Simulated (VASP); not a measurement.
# Ta2O5 (P1) in VASP: single point with r2SCAN

Aim: the single point of Ta2O5 with r2SCAN.

All numbers are computed with VASP 6.6.1; they aren't measurements. Logs are shortened: lines on timing, memory, paths and dates and some standing lists are left out, and cuts for length are marked.

## 1. The cell of the first run

The typed cell holds 7 atoms: a = 3.958 Å, b = 3.958 Å, c = 5.768 Å, α = 111.11°, β = 111.11°, γ = 80.79°.

## 2. Single point, r2SCAN (atom 5 (O) moved +0.017 Å towards its neighbour atom 1 (Ta) at 2.141 Å)

File POSCAR:

```
Ta2O5
1.0
    3.0140615553     -2.5646497160      0.0080547645
    3.0140615553      2.5646497160      0.0080547645
   -2.7406136253      0.0000000000      5.0749196123
Ta O
2 5
Direct
    0.2283136835      0.1530344410      0.2937755656
    0.8469655590      0.7716863165      0.7062244344
    0.6330858335      0.2167974832      0.6478207565
    0.2364297572      0.1138242488      0.9596519125
    0.2764475075      0.7187270583      0.4983914662
    0.8861757512      0.7635702428      0.0403480875
    0.7832025168      0.3669141665      0.3521792435
```

File INCAR.step1:

```
SYSTEM = Ta2O5
  ALGO = Normal
  EDIFF = 1E-4
  ENCUT = 520
  GGA = PE
  ISMEAR = 0
  LASPH = .True.
  LCHARG = .False.
  LREAL = .False.
  LWAVE = .True.
  NBANDS = 35
  NELM = 60
  PREC = Accurate
  SIGMA = 0.05
```

File INCAR.step2:

```
SYSTEM = Ta2O5
  ALGO = Normal
  EDIFF = 1E-6
  ENCUT = 520
  ISIF = 2
  ISMEAR = 0
  ISTART = 1
  LASPH = .True.
  LCHARG = .False.
  LMIXTAU = .True.
  LREAL = .False.
  LWAVE = .False.
  METAGGA = R2SCAN
  NBANDS = 35
  NELM = 60
  PREC = Accurate
  SIGMA = 0.05
```

File KPOINTS:

```
k-points
0
Gamma
  6 6 6
  0 0 0
```

Potentials or basis: VASP PAW PBE potentials, release 64 (Ta_pv, O).

On the command line:

```sh
$ cat potpaw_PBE.64/Ta_pv/POTCAR potpaw_PBE.64/O/POTCAR > POTCAR
$ cp INCAR.step1 INCAR
$ mpirun -np 1 vasp_std > vasp.out
$ cp INCAR.step2 INCAR
$ mpirun -np 1 vasp_std > vasp.out
```

OUTCAR:

```text
SYSTEM = Ta2O5
   EDIFF = 1E-6
   ENCUT = 520
   ISIF = 2
   ISMEAR = 0
   ISTART = 1
   LASPH = .True.
   LREAL = .False.
   METAGGA = R2SCAN
   NELM = 60
   PREC = Accurate

 ion  position               nearest neighbor table
   1  0.228  0.153  0.294-   4 1.89   7 1.92   6 1.99   3 2.05   5 2.12   7 2.35   5 2.36   2 3.07
                             2 3.34   2 3.34   2 3.34
   2  0.847  0.772  0.706-   6 1.89   3 1.92   4 1.99   7 2.05   5 2.14   3 2.35   5 2.35   1 3.07
                             1 3.34   1 3.34   1 3.34
   3  0.633  0.217  0.648-   2 1.92   1 2.05   2 2.35
   4  0.236  0.114  0.960-   1 1.89   2 1.99
   5  0.276  0.719  0.498-   1 2.12   2 2.14   2 2.35   1 2.36
   6  0.886  0.764  0.040-   2 1.89   1 1.99
   7  0.783  0.367  0.352-   1 1.92   2 2.05   1 2.35

  LATTYP: Found a base centered monoclinic cell.
 ALAT       =     6.0281446361
 B/A-ratio  =     0.8508918982
 C/A-ratio  =     0.9567867228
 COS(beta)  =    -0.4728168814

  Lattice vectors:

 A1 = (   3.0140615553,  -2.5646497160,   0.0080547645)
 A2 = (   3.0140615553,   2.5646497160,   0.0080547645)
 A3 = (  -2.7406136253,   0.0000000000,   5.0749196123)

Analysis of symmetry for initial positions (statically):
=====================================================================
 Subroutine PRICEL returns:
 Original cell was already a primitive cell.

 Routine SETGRP: Setting up the symmetry group for a
 base centered monoclinic supercell.

 Subroutine GETGRP returns: Found  1 space group operations
 (whereof  1 operations were pure point group operations)
 out of a pool of  4 trial point group operations.

The static configuration has the point symmetry C_1 .

Analysis of symmetry for dynamics (positions and initial velocities):
=====================================================================
 Subroutine PRICEL returns:
 Original cell was already a primitive cell.

 Routine SETGRP: Setting up the symmetry group for a
 base centered monoclinic supercell.

 Subroutine GETGRP returns: Found  1 space group operations
 (whereof  1 operations were pure point group operations)
 out of a pool of  4 trial point group operations.

The dynamic configuration has the point symmetry C_1 .

 Subroutine INISYM returns: Found  1 space group operations
 (whereof  1 operations are pure point group operations),
 and found     1 'primitive' translations

[... 103 lines left out ...]
   NELM   =     60;   NELMIN=  2; NELMDL=  0     # of ELM steps
   EDIFF  = 0.1E-05   stopping-criterion for ELM
   LREAL  =      F    real-space projection
[... 7 lines left out ...]
   TEBEG  =    0.0;   TEEND  =   0.0 temperature during run
   PSTRESS=    0.0 pullay stress
   NELECT =      52.0000    total number of electrons
   NUPDOWN=      -1.0000    fix difference up-down
   EMIN   =  10.00;   EMAX   =-10.00  energy-range for DOS
   EFERMI =   0.00;   METHOD = LEGACY
   ISMEAR =     0;   SIGMA  =   0.05  broadening in eV -4-tet -1-fermi 0-gaus
   EFERMI_NEDOS =   21; number of points for ismear=-14 and -15
   IALGO  =     38    algorithm
   IMIX   =      4    mixing-type and parameters
     AMIX     =   0.40;   BMIX     =  1.00
     AMIX_MAG =   1.60;   BMIX_MAG =  1.00
  volume/ion in A,a.u.               =      11.22        75.75
  Fermi-wavevector in a.u.,A,eV,Ry     =   1.426661  2.695998 27.692768  2.035361
  Thomas-Fermi vector in A             =   2.546914
   LORBIT       =      0    0 simple, 1 ext, 2 COOP (PROOUT), +10 PAW based schemes
   METAGGA = R2SCAN    functional components
   LHFCALC =     F    Hartree Fock is set to
   AEXX    =    0.0000 exact exchange contribution
   IVDW    =     0    specifies the selected vdW correction
   LEPSILON=     F    determine dielectric tensor
   LRPA    =     F    only Hartree local field effects (RPA)
 non-spin polarized calculation
 Gauss-broadening in eV      SIGMA  =   0.05
  energy-cutoff  :      520.00
  volume of cell :       78.57
 maximum number of plane-waves:      2136
 NGX is ok and might be reduce to    30
   NGX = 15   NGY = 15   NGZ = 21

 number of electron      51.9999985 magnetization

 Free energy of the ion-electron system (eV)
  ---------------------------------------------------
  ext. energy  EPLUGINS =         0.00000000
  ---------------------------------------------------
  free energy    TOTEN  =      -145.70822950 eV

  energy without entropy =     -145.70822950  energy(sigma->0) =     -145.70822950

 E-fermi :   3.1525     XC(G=0): -12.1087

 val. band max:        2.8270085296   @ k =   0.0000   0.0000   0.0000
 cond. band min:       5.6776676226   @ k =   0.0000   0.5000   0.0000
 fundamental gap:      2.8506590930
 Fermi energy:         3.1525202477

 k-point     1 :       0.0000    0.0000    0.0000
  band No.  band energies     occupation
      1     -33.2973      2.00000
      2     -33.1357      2.00000
      3     -32.9849      2.00000
      4     -32.9587      2.00000
      5     -32.9012      2.00000
      6     -32.7287      2.00000
[... 901 lines left out ...]
     34      10.0645      0.00000
     35      10.6449      0.00000

 [... further k-points ...]

------------------------ aborting loop because EDIFF is reached ----------------------------------------

  FORCE on cell =-STRESS in cart. coord.  units (eV):
  Direction    XX          YY          ZZ          XY          YZ          ZX
  --------------------------------------------------------------------------------------
  -------------------------------------------------------------------------------------
  Total        0.9036669      0.8969043      1.3494960      0.0098269     -0.0795325      0.0481934
  in kB       18.4269440     18.2890460     27.5179781      0.2003823     -1.6217703      0.9827265
  external PRESSURE =      21.4113227 kB  Pullay stress =       0.0000000 kB

 VOLUME and BASIS-vectors are now :
 -----------------------------------------------------------------------------
  energy-cutoff  :      520.00
  volume of cell :       78.57
      direct lattice vectors                 reciprocal lattice vectors
     3.014061555 -2.564649716  0.008054765     0.165650051 -0.194958398  0.089456154
     3.014061555  2.564649716  0.008054765     0.165650051  0.194958398  0.089456154
    -2.740613625  0.000000000  5.074919612    -0.000525830  0.000000000  0.196763492

 POSITION                                       TOTAL-FORCE (eV/Angst)
 -----------------------------------------------------------------------------------
      0.34428     -0.19306      1.49396         0.003950     -0.161611      0.080195
      2.94323     -0.19306      3.59707        -0.021968     -0.112902     -0.123675
      0.78617     -1.06763      3.29448        -0.059524      0.021175      0.028588
     -1.57435     -0.31444      4.87298         0.195273     -0.025624     -0.154436
      1.63362      1.13429      2.53731         0.197945      0.188452      0.147669
      4.86186     -0.31444      0.21805        -0.196877      0.000388      0.077788
      2.50134     -1.06763      1.79655        -0.118799      0.090121     -0.056129
 -----------------------------------------------------------------------------------
    total drift:                                0.000235     -0.002460      0.000106

  FREE ENERGIE OF THE ION-ELECTRON SYSTEM (eV)
  ---------------------------------------------------
  free  energy   TOTEN  =      -145.7082294973 eV

  energy  without entropy=     -145.7082294973  energy(sigma->0) =     -145.70822950
```

OSZICAR.step1:

```text
N       E                     dE             d eps       ncg     rms          rms(c)
DAV:   1     0.468041248114E+03    0.46804E+03   -0.29683E+04  7840   0.153E+03
DAV:   2    -0.475712251616E+02   -0.51561E+03   -0.49668E+03  9450   0.431E+02
DAV:   3    -0.803388374449E+02   -0.32768E+02   -0.32571E+02  8748   0.110E+02
DAV:   4    -0.807834762195E+02   -0.44464E+00   -0.44342E+00 10144   0.137E+01
DAV:   5    -0.807892201897E+02   -0.57440E-02   -0.57413E-02  9384   0.150E+00    0.469E+01
DAV:   6    -0.659614038930E+02    0.14828E+02   -0.68400E+01  8710   0.521E+01    0.165E+01
DAV:   7    -0.655534915525E+02    0.40791E+00   -0.47602E+00  8901   0.133E+01    0.126E+01
DAV:   8    -0.654549244175E+02    0.98567E-01   -0.73001E-01  9125   0.695E+00    0.380E+00
DAV:   9    -0.654178557249E+02    0.37069E-01   -0.76243E-02  9152   0.227E+00    0.676E-01
DAV:  10    -0.654164956409E+02    0.13601E-02   -0.10523E-02  9770   0.657E-01    0.197E-01
DAV:  11    -0.654168060385E+02   -0.31040E-03   -0.14533E-03  9217   0.271E-01    0.597E-02
DAV:  12    -0.654168366826E+02   -0.30644E-04   -0.16230E-04  5742   0.117E-01
   1 F= -.65416837E+02 E0= -.65416837E+02  d E =-.266627E-22
```

Run time: 12 min. Hardware: 1 thread of Intel Xeon 6975P-C (Granite Rapids), shared host; peak memory 0.37 GiB.

Results:

* Free energy: -145.7082 eV
* Pressure: 2.1 GPa
* Largest force: 0.311 eV/Å
* Band gap on the k mesh: 2.85 eV (least direct gap 3.38 eV)

Forces on the atoms (eV/Å):
```
Ta   0.004 -0.162  0.080
Ta  -0.022 -0.113 -0.124
O   -0.060  0.021  0.029
O    0.195 -0.026 -0.154
O    0.198  0.188  0.148
O   -0.197  0.000  0.078
O   -0.119  0.090 -0.056
```

Caveat: the cell differs from its parent crystal (atom 5 (O) moved +0.017 Å towards its neighbour atom 1 (Ta) at 2.141 Å); the PAW data sets were made with another functional, which shifts forces and pressure a little; spin-orbit coupling is left out, which moves the levels of the heavy elements. A k mesh can miss the band edges.
